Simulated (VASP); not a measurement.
# Zr2Sb3Pd (P-4m2) in VASP: electric field gradients with r2SCAN

Aim: the electric field gradients of Zr2Sb3Pd with r2SCAN.

Program: VASP 6.6.1. These are calculated values, not measurements. Logs are shortened: lines on timing, memory, paths and dates and some standing lists are left out, and cuts for length are marked.

## 1. The cell of the first run

It takes space group P-4m2 (No. 115, tetragonal). Conventional cell: a = 3.961 Å, b = 3.961 Å, c = 8.739 Å, α = 90.00°, β = 90.00°, γ = 90.00°. Zr (site symmetry 2mm) has 7 Sb at 3.00 to 3.11 Å and 2 Pd at 3.02 Å and 4 Zr at 3.96 Å within 4.0 Å. Within 4.0 Å of Sb (site symmetry 2mm) lie 5 Zr at 3.00 to 3.11 Å and 10 Sb at 3.46 to 3.96 Å and 2 Pd at 3.89 Å. Sb (site symmetry -4m2) has 4 Pd at 2.80 Å and 4 Zr at 3.02 Å within 3.7 Å. Within 3.7 Å of Pd (site symmetry -4m2) lie 4 Sb at 2.80 Å and 4 Zr at 3.02 Å.

## 2. Electric field gradients, r2SCAN

POSCAR

```
Zr2Sb3Pd
1.0
    3.9612600000      0.0000000000      0.0000000000
    0.0000000000      3.9612600000      0.0000000000
    0.0000000000      0.0000000000      8.7389170000
Zr Sb Pd
2 3 1
Direct
    0.5000000000      0.0000000000      0.7391930000
    0.0000000000      0.5000000000      0.2608070000
    0.5000000000      0.0000000000      0.3837740000
    0.0000000000      0.5000000000      0.6162260000
    0.0000000000      0.0000000000      0.0000000000
    0.5000000000      0.5000000000      0.0000000000
```

INCAR.step1

```
SYSTEM = Zr2Sb3Pd
  PREC = Accurate
  ENCUT = 520
  ISMEAR = -1
  SIGMA = 0.05
  LREAL = .FALSE.
  LASPH = .TRUE.
  NELM = 60
  NBANDS = 34
  GGA = PE
  ALGO = Normal
  EDIFF = 1E-4
  LWAVE = .TRUE.
  LCHARG = .FALSE.
```

INCAR.step2

```
SYSTEM = Zr2Sb3Pd
  PREC = Accurate
  ENCUT = 520
  EDIFF = 1E-8
  ISMEAR = -1
  SIGMA = 0.05
  LREAL = .FALSE.
  LASPH = .TRUE.
  NELM = 60
  ALGO = Normal
  ISIF = 2
  LWAVE = .FALSE.
  LCHARG = .FALSE.
  METAGGA = R2SCAN
  LMIXTAU = .TRUE.
  LEFG = .TRUE.
  NBANDS = 34
  ISTART = 1
```

KPOINTS

```
Automatic mesh
0
G
  8 8 4
  0 0 0
```

Potentials or basis: VASP PAW PBE potentials, release 64 (Zr_sv, Sb, Pd).

Started as:

```bash
cat potpaw_PBE.64/Zr_sv/POTCAR potpaw_PBE.64/Sb/POTCAR potpaw_PBE.64/Pd/POTCAR > POTCAR
cp INCAR.step1 INCAR
mpirun -np 1 vasp_std > vasp.out
cp INCAR.step2 INCAR
mpirun -np 1 vasp_std > vasp.out
```

OUTCAR:

```text
SYSTEM = Zr2Sb3Pd
   PREC = Accurate
   ENCUT = 520
   EDIFF = 1E-8
   ISMEAR = -1
   LREAL = .FALSE.
   LASPH = .TRUE.
   NELM = 60
   ISIF = 2
   METAGGA = R2SCAN
   ISTART = 1

 ion  position               nearest neighbor table
   1  0.500  0.000  0.739-   4 3.00   4 3.00   4 3.00   4 3.00   6 3.02   6 3.02   5 3.02   5 3.02
                             3 3.11
   2  0.000  0.500  0.261-   3 3.00   3 3.00   3 3.00   3 3.00   5 3.02   6 3.02   6 3.02   5 3.02
                             4 3.11
   3  0.500  0.000  0.384-   2 3.00   2 3.00   2 3.00   2 3.00   1 3.11   4 3.46   4 3.46   4 3.46
                             4 3.46
   4  0.000  0.500  0.616-   1 3.00   1 3.00   1 3.00   1 3.00   2 3.11   3 3.46   3 3.46   3 3.46
                             3 3.46
   5  0.000  0.000  0.000-   6 2.80   6 2.80   6 2.80   6 2.80   2 3.02   1 3.02   1 3.02   2 3.02

   6  0.500  0.500  0.000-   5 2.80   5 2.80   5 2.80   5 2.80   2 3.02   2 3.02   1 3.02   1 3.02

  LATTYP: Found a simple tetragonal cell.
 ALAT       =     3.9612600000
 C/A-ratio  =     2.2060952828

  Lattice vectors:

 A1 = (   3.9612600000,   0.0000000000,   0.0000000000)
 A2 = (   0.0000000000,   3.9612600000,   0.0000000000)
 A3 = (   0.0000000000,   0.0000000000,   8.7389170000)

Analysis of symmetry for initial positions (statically):
=====================================================================
 Subroutine PRICEL returns:
 Original cell was already a primitive cell.

 Routine SETGRP: Setting up the symmetry group for a
 simple tetragonal supercell.

 Subroutine GETGRP returns: Found  8 space group operations
 (whereof  8 operations were pure point group operations)
 out of a pool of 16 trial point group operations.

The static configuration has the point symmetry D_2d.

Analysis of symmetry for dynamics (positions and initial velocities):
=====================================================================
 Subroutine PRICEL returns:
 Original cell was already a primitive cell.

 Routine SETGRP: Setting up the symmetry group for a
 simple tetragonal supercell.

 Subroutine GETGRP returns: Found  8 space group operations
 (whereof  8 operations were pure point group operations)
 out of a pool of 16 trial point group operations.

The dynamic configuration has the point symmetry D_2d.

 Subroutine INISYM returns: Found  8 space group operations
 (whereof  8 operations are pure point group operations),
 and found     1 'primitive' translations

----------------------------------------------------------------------------------------

                                     Primitive cell

  volume of cell :     137.1274

  direct lattice vectors                    reciprocal lattice vectors
     3.961260000  0.000000000  0.000000000     0.252444929  0.000000000  0.000000000
     0.000000000  3.961260000  0.000000000     0.000000000  0.252444929  0.000000000
     0.000000000  0.000000000  8.738917000     0.000000000  0.000000000  0.114430655

  length of vectors
     3.961260000  3.961260000  8.738917000     0.252444929  0.252444929  0.114430655

  position of ions in fractional coordinates (direct lattice)
     0.500000000  0.000000000  0.739193000
     0.000000000  0.500000000  0.260807000
     0.500000000  0.000000000  0.383774000
     0.000000000  0.500000000  0.616226000
     0.000000000  0.000000000  0.000000000
     0.500000000  0.500000000  0.000000000

  ion indices of the primitive-cell ions
   primitive index   ion index
                 1           1
                 2           2
                 3           3
                 4           4
                 5           5
                 6           6
[... 62 lines left out ...]
 SYSTEM =  Zr2Sb3Pd
   PREC   = accura    normal or accurate (medium, high low for compatibility)
   ISTART =      1    job   : 0-new  1-cont  2-samecut
   ICHARG =      0    charge: 1-file 2-atom 10-const
   ISPIN  =      1    spin polarized calculation?
   LNONCOLLINEAR =      F non collinear calculations
   LSORBIT =      F    spin-orbit coupling
   LASPH  =      T    aspherical Exc in radial PAW
   ENCUT  =  520.0 eV  38.22 Ry    6.18 a.u.   7.37  7.37 16.25*2*pi/ulx,y,z
   NELM   =     60;   NELMIN=  2; NELMDL=  0     # of ELM steps
   EDIFF  = 0.1E-07   stopping-criterion for ELM
   LREAL  =      F    real-space projection
   EDIFFG = 0.1E-06   stopping-criterion for IOM
   NSW    =      0    number of steps for IOM
   IBRION =     -1    ionic relax: 0-MD 1-quasi-New 2-CG
   NFREE  =      0    steps in history (QN), initial steepest desc. (CG)
   ISIF   =      2    stress and relaxation
   ISYM   =      2    0-nonsym 1-usesym 2-fastsym
   POTIM  = 0.5000    time-step for ionic-motion
   TEBEG  =    0.0;   TEEND  =   0.0 temperature during run
   PSTRESS=    0.0 pullay stress
   NELECT =      49.0000    total number of electrons
   NUPDOWN=      -1.0000    fix difference up-down
   EMIN   =  10.00;   EMAX   =-10.00  energy-range for DOS
   EFERMI =   0.00;   METHOD = LEGACY
   ISMEAR =    -1;   SIGMA  =   0.05  broadening in eV -4-tet -1-fermi 0-gaus
   EFERMI_NEDOS =   21; number of points for ismear=-14 and -15
   IALGO  =     38    algorithm
   IMIX   =      4    mixing-type and parameters
     AMIX     =   0.40;   BMIX     =  1.00
     AMIX_MAG =   1.60;   BMIX_MAG =  1.00
  volume/ion in A,a.u.               =      22.85       154.23
  Fermi-wavevector in a.u.,A,eV,Ry     =   1.161713  2.195319 18.362103  1.349577
  Thomas-Fermi vector in A             =   2.298282
   LORBIT       =      0    0 simple, 1 ext, 2 COOP (PROOUT), +10 PAW based schemes
   METAGGA = R2SCAN    functional components
   LHFCALC =     F    Hartree Fock is set to
   AEXX    =    0.0000 exact exchange contribution
   IVDW    =     0    specifies the selected vdW correction
   LEPSILON=     F    determine dielectric tensor
   LRPA    =     F    only Hartree local field effects (RPA)
 non-spin polarized calculation
  energy-cutoff  :      520.00
  volume of cell :      137.13
 maximum number of plane-waves:      3729
 NGX is ok and might be reduce to    30
   NGX = 15   NGY = 15   NGZ = 33

 number of electron      48.9999999 magnetization

 Free energy of the ion-electron system (eV)
  ---------------------------------------------------
  ext. energy  EPLUGINS =         0.00000000
  ---------------------------------------------------
  free energy    TOTEN  =      -149.58571861 eV

  energy without entropy =     -149.56074761  energy(sigma->0) =     -149.57323311

 E-fermi :   8.9210     XC(G=0): -11.5968

 val. band max:        8.8948522610   @ k =   0.2500   0.1250   0.2500
 cond. band min:       8.9339733228   @ k =   0.2500   0.0000   0.2500
 fundamental gap:      0.0391210618
 Fermi energy:         8.9209721499

 k-point     1 :       0.0000    0.0000    0.0000
  band No.  band energies     occupation
      1     -41.9984      2.00000
      2     -41.9978      2.00000
      3     -19.4057      2.00000
      4     -19.3846      2.00000
      5     -19.3109      2.00000
      6     -19.3109      2.00000
[... 877 lines left out ...]
     33      12.9230      0.00000
     34      13.7599      0.00000

 [... further k-points ...]

------------------------ aborting loop because EDIFF is reached ----------------------------------------

  FORCE on cell =-STRESS in cart. coord.  units (eV):
  Direction    XX          YY          ZZ          XY          YZ          ZX
  --------------------------------------------------------------------------------------
  -------------------------------------------------------------------------------------
  Total       -1.2772754     -1.2772754     -1.1839701      0.0000000      0.0000000     -0.0000000
  in kB      -14.9235043    -14.9235043    -13.8333382      0.0000000      0.0000000     -0.0000000
  external PRESSURE =     -14.5601156 kB  Pullay stress =       0.0000000 kB

 VOLUME and BASIS-vectors are now :
 -----------------------------------------------------------------------------
  energy-cutoff  :      520.00
  volume of cell :      137.13
      direct lattice vectors                 reciprocal lattice vectors
     3.961260000  0.000000000  0.000000000     0.252444929  0.000000000  0.000000000
     0.000000000  3.961260000  0.000000000     0.000000000  0.252444929  0.000000000
     0.000000000  0.000000000  8.738917000     0.000000000  0.000000000  0.114430655

 POSITION                                       TOTAL-FORCE (eV/Angst)
 -----------------------------------------------------------------------------------
      1.98063      0.00000      6.45975        -0.000000     -0.000000     -0.118913
      0.00000      1.98063      2.27917         0.000000     -0.000000      0.118913
      1.98063      0.00000      3.35377        -0.000000     -0.000000     -0.194153
      0.00000      1.98063      5.38515        -0.000000     -0.000000      0.194153
      0.00000      0.00000      0.00000        -0.000000     -0.000000      0.000000
      1.98063      1.98063      0.00000        -0.000000      0.000000      0.000000
 -----------------------------------------------------------------------------------
    total drift:                                0.000000      0.000000     -0.000000

  FREE ENERGIE OF THE ION-ELECTRON SYSTEM (eV)
  ---------------------------------------------------
  free  energy   TOTEN  =      -149.5857186064 eV

  energy  without entropy=     -149.5607476085  energy(sigma->0) =     -149.57323311

 Electric field gradients (V/A^2)
---------------------------------------------------------------------
 ion       V_xx      V_yy      V_zz      V_xy      V_xz      V_yz
---------------------------------------------------------------------
   1     -10.844     5.776     5.069    -0.000    -0.000    -0.000
   2       5.776   -10.844     5.069    -0.000     0.000     0.000
   3     -46.624    -2.558    49.183    -0.000    -0.000    -0.000
   4      -2.558   -46.624    49.183     0.000    -0.000    -0.000
   5      99.062    99.062  -198.125     0.000    -0.000    -0.000
   6     -48.511   -48.511    97.022    -0.000     0.000    -0.000
---------------------------------------------------------------------

 Electric field gradients after diagonalization (V/A^2)
 (convention: |V_zz| > |V_xx| > |V_yy|)
----------------------------------------------------------------------
 ion       V_xx      V_yy      V_zz     asymmetry (V_yy - V_xx)/ V_zz
----------------------------------------------------------------------
   1       5.776     5.069   -10.844       0.065
   2       5.776     5.069   -10.844       0.065
   3     -46.624    -2.558    49.183       0.896
   4     -46.624    -2.558    49.183       0.896
   5      99.062    99.062  -198.125       0.000
   6     -48.511   -48.511    97.022       0.000
----------------------------------------------------------------------

           NMR quadrupolar parameters

 Cq : quadrupolar parameter    Cq=e*Q*V_zz/h
 eta: asymmetry parameters     (V_yy - V_xx)/ V_zz
 Q  : nuclear electric quadrupole moment in mb (millibarn)
----------------------------------------------------------------------
 ion       Cq(MHz)       eta       Q (mb)
----------------------------------------------------------------------
   1      -0.026       0.065       1.000
   2      -0.026       0.065       1.000
   3       0.119       0.896       1.000
   4       0.119       0.896       1.000
   5      -0.479       0.000       1.000
   6       0.235       0.000       1.000
----------------------------------------------------------------------
```

It took 17 min on 1 thread of Intel Xeon 8259CL, shared host; peak memory 0.4 GiB.

What came out:

```
Free energy                             : -149.5857 eV
Pressure                                : -1.5 GPa
Largest force                           : 0.194 eV/Å
Band gap on the k mesh                  : zero (an odd number of electrons rules out a gap without spin polarisation)
Largest electric field gradient by atom : Zr -10.8; Sb +49.2, -198.1 (each value once); Pd +97.0 V/Å²
```

Forces in eV/Å, atoms in the order of the input:
```
Zr   0.000  0.000 -0.119
Zr   0.000  0.000  0.119
Sb   0.000  0.000 -0.194
Sb   0.000  0.000  0.194
Sb   0.000  0.000  0.000
Pd   0.000  0.000  0.000
```

Levels at points of the mesh, in eV from the Fermi level:
```csv
k point,band 21,band 22,band 23,band 24,band 25,band 26,band 27,band 28
"(0.00, 0.00, 0.00)",-0.97,-0.97,-0.80,-0.77,0.86,0.86,1.20,1.68
"(0.50, 0.00, 0.00)",-1.26,-1.23,-0.74,-0.62,0.94,1.04,1.44,2.38
"(0.50, 0.50, 0.00)",-1.68,-1.68,-1.59,-1.54,-1.54,-1.29,0.64,2.97
"(0.00, 0.00, 0.50)",-1.19,-1.19,-0.73,-0.31,0.14,1.09,1.09,1.58
"(0.50, 0.00, 0.50)",-1.50,-1.38,-1.36,-0.13,0.63,1.00,1.77,2.64
"(0.50, 0.50, 0.50)",-1.70,-1.56,-1.46,-1.28,-1.24,-1.24,0.69,2.67
```

Electric field gradients, principal values (V/Å²):
| atom | least | middle | greatest (by size) |
| --- | --- | --- | --- |
| 1 Zr | 5.069 | 5.776 | -10.844 |
| 2 Zr | 5.069 | 5.776 | -10.844 |
| 3 Sb | -2.558 | -46.624 | 49.183 |
| 4 Sb | -2.558 | -46.624 | 49.183 |
| 5 Sb | 99.062 | 99.062 | -198.125 |
| 6 Pd | -48.511 | -48.511 | 97.022 |

Caveat: without QUAD_EFG the Cq values of the log hold for a quadrupole moment of 1 mb, not for the nuclei; the PAW data sets were made with another functional, which shifts forces and pressure a little; spin-orbit coupling is left out, which moves the levels of the heavy elements.
